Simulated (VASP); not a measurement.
# CuSnF6 (R-3) in VASP: single point with r2SCAN+U

Aim: the single point of CuSnF6 with r2SCAN+U.

Everything below comes from runs of VASP 6.6.1. Logs are shortened: lines on timing, memory, paths and dates and some standing lists are left out, and cuts for length are marked.

### 1 The cell of the first run

It takes space group R-3 (No. 148, trigonal). The conventional cell has a = 5.135 Å, b = 5.135 Å, c = 13.833 Å, α = 90.00°, β = 90.00°, γ = 120.00°. Within 2.8 Å of F (site symmetry 1) lie 1 Sn at 1.97 Å and 1 Cu at 2.34 Å and 7 F at 2.55 to 2.80 Å. Within 3.1 Å of Cu (site symmetry -3) lie 6 F at 2.34 Å. Sn (site symmetry -3) has 6 F at 1.97 Å within 2.6 Å.

### 2 Single point, r2SCAN+U

POSCAR reads:

```
CuSnF6
1.0
    2.5674298800      1.4823028900      4.6110340100
   -2.5674298800      1.4823028900      4.6110340100
    0.0000000000     -2.9646157900      4.6110340100
F Cu Sn
6 1 1
Direct
    0.4210000000      0.8090000000      0.0190000000
    0.0190000000      0.4210000000      0.8090000000
    0.8090000000      0.0190000000      0.4210000000
    0.5790000000      0.1910000000      0.9810000000
    0.9810000000      0.5790000000      0.1910000000
    0.1910000000      0.9810000000      0.5790000000
    0.5000000000      0.5000000000      0.5000000000
    0.0000000000      0.0000000000      0.0000000000
```

INCAR.step1 reads:

```
PREC     = Accurate       # precision mode
ENCUT    = 520            # plane-wave cutoff, eV
ISMEAR   = -1             # smearing method
SIGMA    = 0.0172         # smearing width, eV
LREAL    = False          # projectors in reciprocal space
LASPH    = True           # aspherical terms in the spheres
NELM     = 150            # most SCF steps
LMAXMIX  = 4              # l up to which the mixer works
LDAU     = True           # DFT+U
LDAUTYPE = 2            
LDAUL    = -1 2 -1        # shell
LDAUU    = 0 3.2 0        # U, eV
LDAUJ    = 0 0 0        
NBANDS   = 44             # bands
GGA      = PE             # functional
ALGO     = Normal         # electronic algorithm
EDIFF    = 1E-4           # SCF threshold, eV
LWAVE    = True           # write WAVECAR
LCHARG   = False          # write CHGCAR
```

INCAR.step2 reads:

```
PREC     = Accurate       # precision mode
ENCUT    = 520            # plane-wave cutoff, eV
EDIFF    = 1E-7           # SCF threshold, eV
ISMEAR   = -1             # smearing method
SIGMA    = 0.0172         # smearing width, eV
LREAL    = False          # projectors in reciprocal space
LASPH    = True           # aspherical terms in the spheres
NELM     = 150            # most SCF steps
ALGO     = Normal         # electronic algorithm
ISIF     = 2              # what is computed and relaxed
LWAVE    = False          # write WAVECAR
LCHARG   = False          # write CHGCAR
LMAXMIX  = 4              # l up to which the mixer works
LDAU     = True           # DFT+U
LDAUTYPE = 2            
LDAUL    = -1 2 -1        # shell
LDAUU    = 0 3.2 0        # U, eV
LDAUJ    = 0 0 0        
LDAUPRINT= 1            
METAGGA  = R2SCAN         # meta-GGA
LMIXTAU  = True         
NBANDS   = 44             # bands
ISTART   = 1
```

KPOINTS reads:

```
Automatic mesh
0
Gamma
  4 4 4
```

Potentials or basis: VASP PAW PBE potentials, release 64 (F, Cu, Sn_d).

Started as:

```
> cat potpaw_PBE.64/F/POTCAR potpaw_PBE.64/Cu/POTCAR potpaw_PBE.64/Sn_d/POTCAR > POTCAR
> cp INCAR.step1 INCAR
> mpirun -np 1 vasp_std > vasp.out
> cp INCAR.step2 INCAR
> mpirun -np 1 vasp_std > vasp.out
```

OUTCAR:

```text
PREC = Accurate
   ENCUT = 520
   EDIFF = 1E-7
   ISMEAR = -1
   LREAL = False
   LASPH = True
   NELM = 150
   ISIF = 2
   METAGGA = R2SCAN
   ISTART = 1

 ion  position               nearest neighbor table
   1  0.421  0.809  0.019-   8 1.97   7 2.34
   2  0.019  0.421  0.809-   8 1.97   7 2.34
   3  0.809  0.019  0.421-   8 1.97   7 2.34
   4  0.579  0.191  0.981-   8 1.97   7 2.34
   5  0.981  0.579  0.191-   8 1.97   7 2.34
   6  0.191  0.981  0.579-   8 1.97   7 2.34
   7  0.500  0.500  0.500-   2 2.34   5 2.34   3 2.34   6 2.34   1 2.34   4 2.34
   8  0.000  0.000  0.000-   2 1.97   5 1.97   4 1.97   1 1.97   3 1.97   6 1.97

  LATTYP: Found a trigonal (rhomboedric) cell.
 ALAT       =     5.4818384405
 COS(alpha) =     0.5612928483

  Lattice vectors:

 A1 = (   2.5674298800,   1.4823028900,   4.6110340100)
 A2 = (  -2.5674298800,   1.4823028900,   4.6110340100)
 A3 = (   0.0000000000,  -2.9646157900,   4.6110340100)

Analysis of symmetry for initial positions (statically):
=====================================================================
 Subroutine PRICEL returns:
 Original cell was already a primitive cell.

 Routine SETGRP: Setting up the symmetry group for a
 trigonal (rhombohedral) supercell.

 Subroutine GETGRP returns: Found  6 space group operations
 (whereof  6 operations were pure point group operations)
 out of a pool of 12 trial point group operations.

The static configuration has the point symmetry S_6 .

Analysis of symmetry for dynamics (positions and initial velocities):
=====================================================================
 Subroutine PRICEL returns:
 Original cell was already a primitive cell.

 Routine SETGRP: Setting up the symmetry group for a
 trigonal (rhombohedral) supercell.

 Subroutine GETGRP returns: Found  6 space group operations
 (whereof  6 operations were pure point group operations)
 out of a pool of 12 trial point group operations.

The dynamic configuration has the point symmetry S_6 .

 Subroutine INISYM returns: Found  6 space group operations
 (whereof  6 operations are pure point group operations),
 and found     1 'primitive' translations

----------------------------------------------------------------------------------------

                                     Primitive cell

  volume of cell :     105.2898

  direct lattice vectors                    reciprocal lattice vectors
     2.567429880  1.482302890  4.611034010     0.194747286  0.112437406  0.072290447
    -2.567429880  1.482302890  4.611034010    -0.194747286  0.112437406  0.072290447
     0.000000000 -2.964615790  4.611034010     0.000000000 -0.224874812  0.072290203

  length of vectors
     5.481838441  5.481838441  5.481841062     0.236208772  0.236208772  0.236208709

  position of ions in fractional coordinates (direct lattice)
     0.421000000  0.809000000  0.019000000
     0.019000000  0.421000000  0.809000000
     0.809000000  0.019000000  0.421000000
     0.579000000  0.191000000  0.981000000
     0.981000000  0.579000000  0.191000000
     0.191000000  0.981000000  0.579000000
     0.500000000  0.500000000  0.500000000
     0.000000000  0.000000000  0.000000000

  ion indices of the primitive-cell ions
   primitive index   ion index
                 1           1
                 2           2
                 3           3
                 4           4
                 5           5
                 6           6
                 7           7
                 8           8

[... 52 lines left out ...]
   ISTART =      1    job   : 0-new  1-cont  2-samecut
   ICHARG =      0    charge: 1-file 2-atom 10-const
   ISPIN  =      1    spin polarized calculation?
   LNONCOLLINEAR =      F non collinear calculations
   LSORBIT =      F    spin-orbit coupling
   LASPH  =      T    aspherical Exc in radial PAW
   ENCUT  =  520.0 eV  38.22 Ry    6.18 a.u.  10.19 10.19 10.19*2*pi/ulx,y,z
   NELM   =    150;   NELMIN=  2; NELMDL=  0     # of ELM steps
   EDIFF  = 0.1E-06   stopping-criterion for ELM
   LREAL  =      F    real-space projection
   EDIFFG = 0.1E-05   stopping-criterion for IOM
   NSW    =      0    number of steps for IOM
   IBRION =     -1    ionic relax: 0-MD 1-quasi-New 2-CG
   NFREE  =      0    steps in history (QN), initial steepest desc. (CG)
   ISIF   =      2    stress and relaxation
   ISYM   =      2    0-nonsym 1-usesym 2-fastsym
   POTIM  = 0.5000    time-step for ionic-motion
   TEBEG  =    0.0;   TEEND  =   0.0 temperature during run
   PSTRESS=    0.0 pullay stress
   NELECT =      67.0000    total number of electrons
   NUPDOWN=      -1.0000    fix difference up-down
   EMIN   =  10.00;   EMAX   =-10.00  energy-range for DOS
   EFERMI =   0.00;   METHOD = LEGACY
   ISMEAR =    -1;   SIGMA  =   0.02  broadening in eV -4-tet -1-fermi 0-gaus
   EFERMI_NEDOS =   21; number of points for ismear=-14 and -15
   IALGO  =     38    algorithm
   IMIX   =      4    mixing-type and parameters
     AMIX     =   0.40;   BMIX     =  1.00
     AMIX_MAG =   1.60;   BMIX_MAG =  1.00
  volume/ion in A,a.u.               =      13.16        88.82
  Fermi-wavevector in a.u.,A,eV,Ry     =   1.408114  2.660949 26.977418  1.982784
  Thomas-Fermi vector in A             =   2.530304
   LORBIT       =      0    0 simple, 1 ext, 2 COOP (PROOUT), +10 PAW based schemes
 LDA+U is selected, type is set to LDAUTYPE =  2
   angular momentum for each species LDAUL =    -1    2   -1
   U (eV)           for each species LDAUU =   0.0  3.2  0.0
   J (eV)           for each species LDAUJ =   0.0  0.0  0.0
   METAGGA = R2SCAN    functional components
   LHFCALC =     F    Hartree Fock is set to
   AEXX    =    0.0000 exact exchange contribution
   IVDW    =     0    specifies the selected vdW correction
   LEPSILON=     F    determine dielectric tensor
   LRPA    =     F    only Hartree local field effects (RPA)
 non-spin polarized calculation
  energy-cutoff  :      520.00
  volume of cell :      105.29
 maximum number of plane-waves:      2852
 NGX is ok and might be reduce to    42
   NGX = 21   NGY = 21   NGZ = 21

atom =   7  type =  2  l = 2

 onsite density matrix

spin component  1

  0.9187 -0.0654 -0.0000  0.0098 -0.0000
 -0.0654  0.8899 -0.0000 -0.0000  0.0098
 -0.0000 -0.0000  0.9711 -0.0000 -0.0000
  0.0098 -0.0000 -0.0000  0.8899  0.0654
 -0.0000  0.0098 -0.0000  0.0654  0.9187

spin component  2

  0.9187 -0.0654 -0.0000  0.0098 -0.0000
 -0.0654  0.8899 -0.0000 -0.0000  0.0098
 -0.0000 -0.0000  0.9711 -0.0000 -0.0000
  0.0098 -0.0000 -0.0000  0.8899  0.0654
 -0.0000  0.0098 -0.0000  0.0654  0.9187

 occupancies and eigenvectors

  o =  0.8366  v = -0.4237 -0.6048 -0.0000 -0.4905  0.4628  0.0000  0.0000  0.0000  0.0000  0.0000      0.0000  0.0000  0.0000  0.0000  0.0000  0.0000  0.0000  0.0000  0.0000  0.0000
  o =  0.8366  v =  0.0000  0.0000  0.0000  0.0000  0.0000 -0.4237 -0.6048 -0.0000 -0.4905  0.4628      0.0000  0.0000  0.0000  0.0000  0.0000  0.0000  0.0000  0.0000  0.0000  0.0000
  o =  0.8366  v =  0.4628  0.4905  0.0000 -0.6048  0.4237  0.0000  0.0000  0.0000  0.0000  0.0000      0.0000  0.0000  0.0000  0.0000  0.0000  0.0000  0.0000  0.0000  0.0000  0.0000
  o =  0.8366  v =  0.0000  0.0000  0.0000  0.0000  0.0000  0.4628  0.4905  0.0000 -0.6048  0.4237      0.0000  0.0000  0.0000  0.0000  0.0000  0.0000  0.0000  0.0000  0.0000  0.0000
  o =  0.9711  v =  0.0000  0.0000  0.0000  0.0000  0.0000 -0.0002  0.0002  1.0000  0.0000  0.0001      0.0000  0.0000  0.0000  0.0000  0.0000  0.0000  0.0000  0.0000  0.0000  0.0000
  o =  0.9711  v = -0.0002  0.0002  1.0000  0.0000  0.0001  0.0000  0.0000  0.0000  0.0000  0.0000      0.0000  0.0000  0.0000  0.0000  0.0000  0.0000  0.0000  0.0000  0.0000  0.0000
  o =  0.9720  v =  0.5997 -0.4189  0.0001  0.4671  0.4966  0.0000  0.0000  0.0000  0.0000  0.0000      0.0000  0.0000  0.0000  0.0000  0.0000  0.0000  0.0000  0.0000  0.0000  0.0000
  o =  0.9720  v =  0.0000  0.0000  0.0000  0.0000  0.0000  0.5997 -0.4189  0.0001  0.4671  0.4966      0.0000  0.0000  0.0000  0.0000  0.0000  0.0000  0.0000  0.0000  0.0000  0.0000
  o =  0.9720  v =  0.0000  0.0000  0.0000  0.0000  0.0000 -0.4966  0.4671 -0.0003  0.4189  0.5997      0.0000  0.0000  0.0000  0.0000  0.0000  0.0000  0.0000  0.0000  0.0000  0.0000
  o =  0.9720  v = -0.4966  0.4671 -0.0003  0.4189  0.5997  0.0000  0.0000  0.0000  0.0000  0.0000      0.0000  0.0000  0.0000  0.0000  0.0000  0.0000  0.0000  0.0000  0.0000  0.0000

 number of electron      66.9999996 magnetization

 Free energy of the ion-electron system (eV)
  ---------------------------------------------------
  ext. energy  EPLUGINS =         0.00000000
  ---------------------------------------------------
  free energy    TOTEN  =       -69.03827400 eV

  energy without entropy =      -69.01276415  energy(sigma->0) =      -69.02551908

 E-fermi :  -0.9973     XC(G=0): -10.2897

 val. band max:       -0.9988371435   @ k =   0.2500   0.2500   0.0000
 cond. band min:      -0.9961746540   @ k =  -0.2500   0.2500   0.2500
 fundamental gap:      0.0026624895
 Fermi energy:        -0.9973494052

 k-point     1 :       0.0000    0.0000    0.0000
  band No.  band energies     occupation
      1     -23.4928      2.00000
      2     -23.4759      2.00000
      3     -23.4759      2.00000
      4     -22.7087      2.00000
      5     -22.5734      2.00000
      6     -22.5734      2.00000
[... 647 lines left out ...]
     43      14.6580      0.00000
     44      15.4132      0.00000

------------------------ aborting loop because EDIFF is reached ----------------------------------------

  FORCE on cell =-STRESS in cart. coord.  units (eV):
  Direction    XX          YY          ZZ          XY          YZ          ZX
  --------------------------------------------------------------------------------------
  -------------------------------------------------------------------------------------
  Total       -3.4271813     -3.4271808     -0.2020091      0.0000073      0.0000001      0.0000000
  in kB      -52.1508701    -52.1508627     -3.0739398      0.0001108      0.0000022      0.0000000
  external PRESSURE =     -35.7918909 kB  Pullay stress =       0.0000000 kB

 VOLUME and BASIS-vectors are now :
 -----------------------------------------------------------------------------
  energy-cutoff  :      520.00
  volume of cell :      105.29
      direct lattice vectors                 reciprocal lattice vectors
     2.567429880  1.482302890  4.611034010     0.194747286  0.112437406  0.072290447
    -2.567429880  1.482302890  4.611034010    -0.194747286  0.112437406  0.072290447
     0.000000000 -2.964615790  4.611034010     0.000000000 -0.224874812  0.072290203

 POSITION                                       TOTAL-FORCE (eV/Angst)
 -----------------------------------------------------------------------------------
     -0.99616      1.76690      5.75918         0.780425     -1.111351      0.395164
     -1.03211     -1.74616      5.75918         0.572245      1.231543      0.395164
      2.02827     -0.02076      5.75918        -1.352670     -0.120193      0.395164
      0.99616     -1.76691      8.07392        -0.780425      1.111351     -0.395164
      1.03211      1.74615      8.07392        -0.572245     -1.231543     -0.395164
     -2.02827      0.02075      8.07392         1.352670      0.120193     -0.395164
      0.00000     -0.00001      6.91655         0.000000     -0.000000     -0.000000
      0.00000      0.00000      0.00000        -0.000000      0.000000     -0.000000
 -----------------------------------------------------------------------------------
    total drift:                                0.000000     -0.000000      0.000000

  FREE ENERGIE OF THE ION-ELECTRON SYSTEM (eV)
  ---------------------------------------------------
  free  energy   TOTEN  =       -69.0382740014 eV

  energy  without entropy=      -69.0127641528  energy(sigma->0) =      -69.02551908
```

Run time: 9.4 min. Hardware: 1 thread of Intel Xeon 8259CL, shared host; peak memory 0.32 GiB.

What came out:

```yaml
Free_energy: -69.0383 eV
Pressure: -3.6 GPa
Largest_force: 1.414 eV/Å
Band_gap_on_the_k_mesh: zero (an odd number of electrons rules out a gap without spin polarisation)
```

Forces on the atoms (eV/Å):
```
F    0.780 -1.111  0.395
F    0.572  1.232  0.395
F   -1.353 -0.120  0.395
F   -0.780  1.111 -0.395
F   -0.572 -1.232 -0.395
F    1.353  0.120 -0.395
Cu   0.000  0.000  0.000
Sn   0.000  0.000  0.000
```

Stress tensor (GPa, compression positive):
```
-5.22  0.00  0.00
 0.00 -5.22  0.00
 0.00  0.00 -0.31
```

Eigenvalues of the final occupation matrices:
| site | spin | trace | eigenvalues |
| --- | --- | --- | --- |
| site 7 d | 1 | 4.59 | 0.84 0.84 0.97 0.97 0.97 |
| site 7 d | 2 | 4.59 | 0.84 0.84 0.97 0.97 0.97 |

Caveat: the k points lie up to 0.37 Å⁻¹ apart, too coarse for converged energies and pressures of a metal; the PAW data sets were made with another functional, which shifts forces and pressure a little; spin-orbit coupling is left out, which moves the levels of the heavy elements; an odd number of electrons without spin polarisation forces a metal; a magnetic or distorted state may lie lower; U without spin polarisation on a metal has little footing.
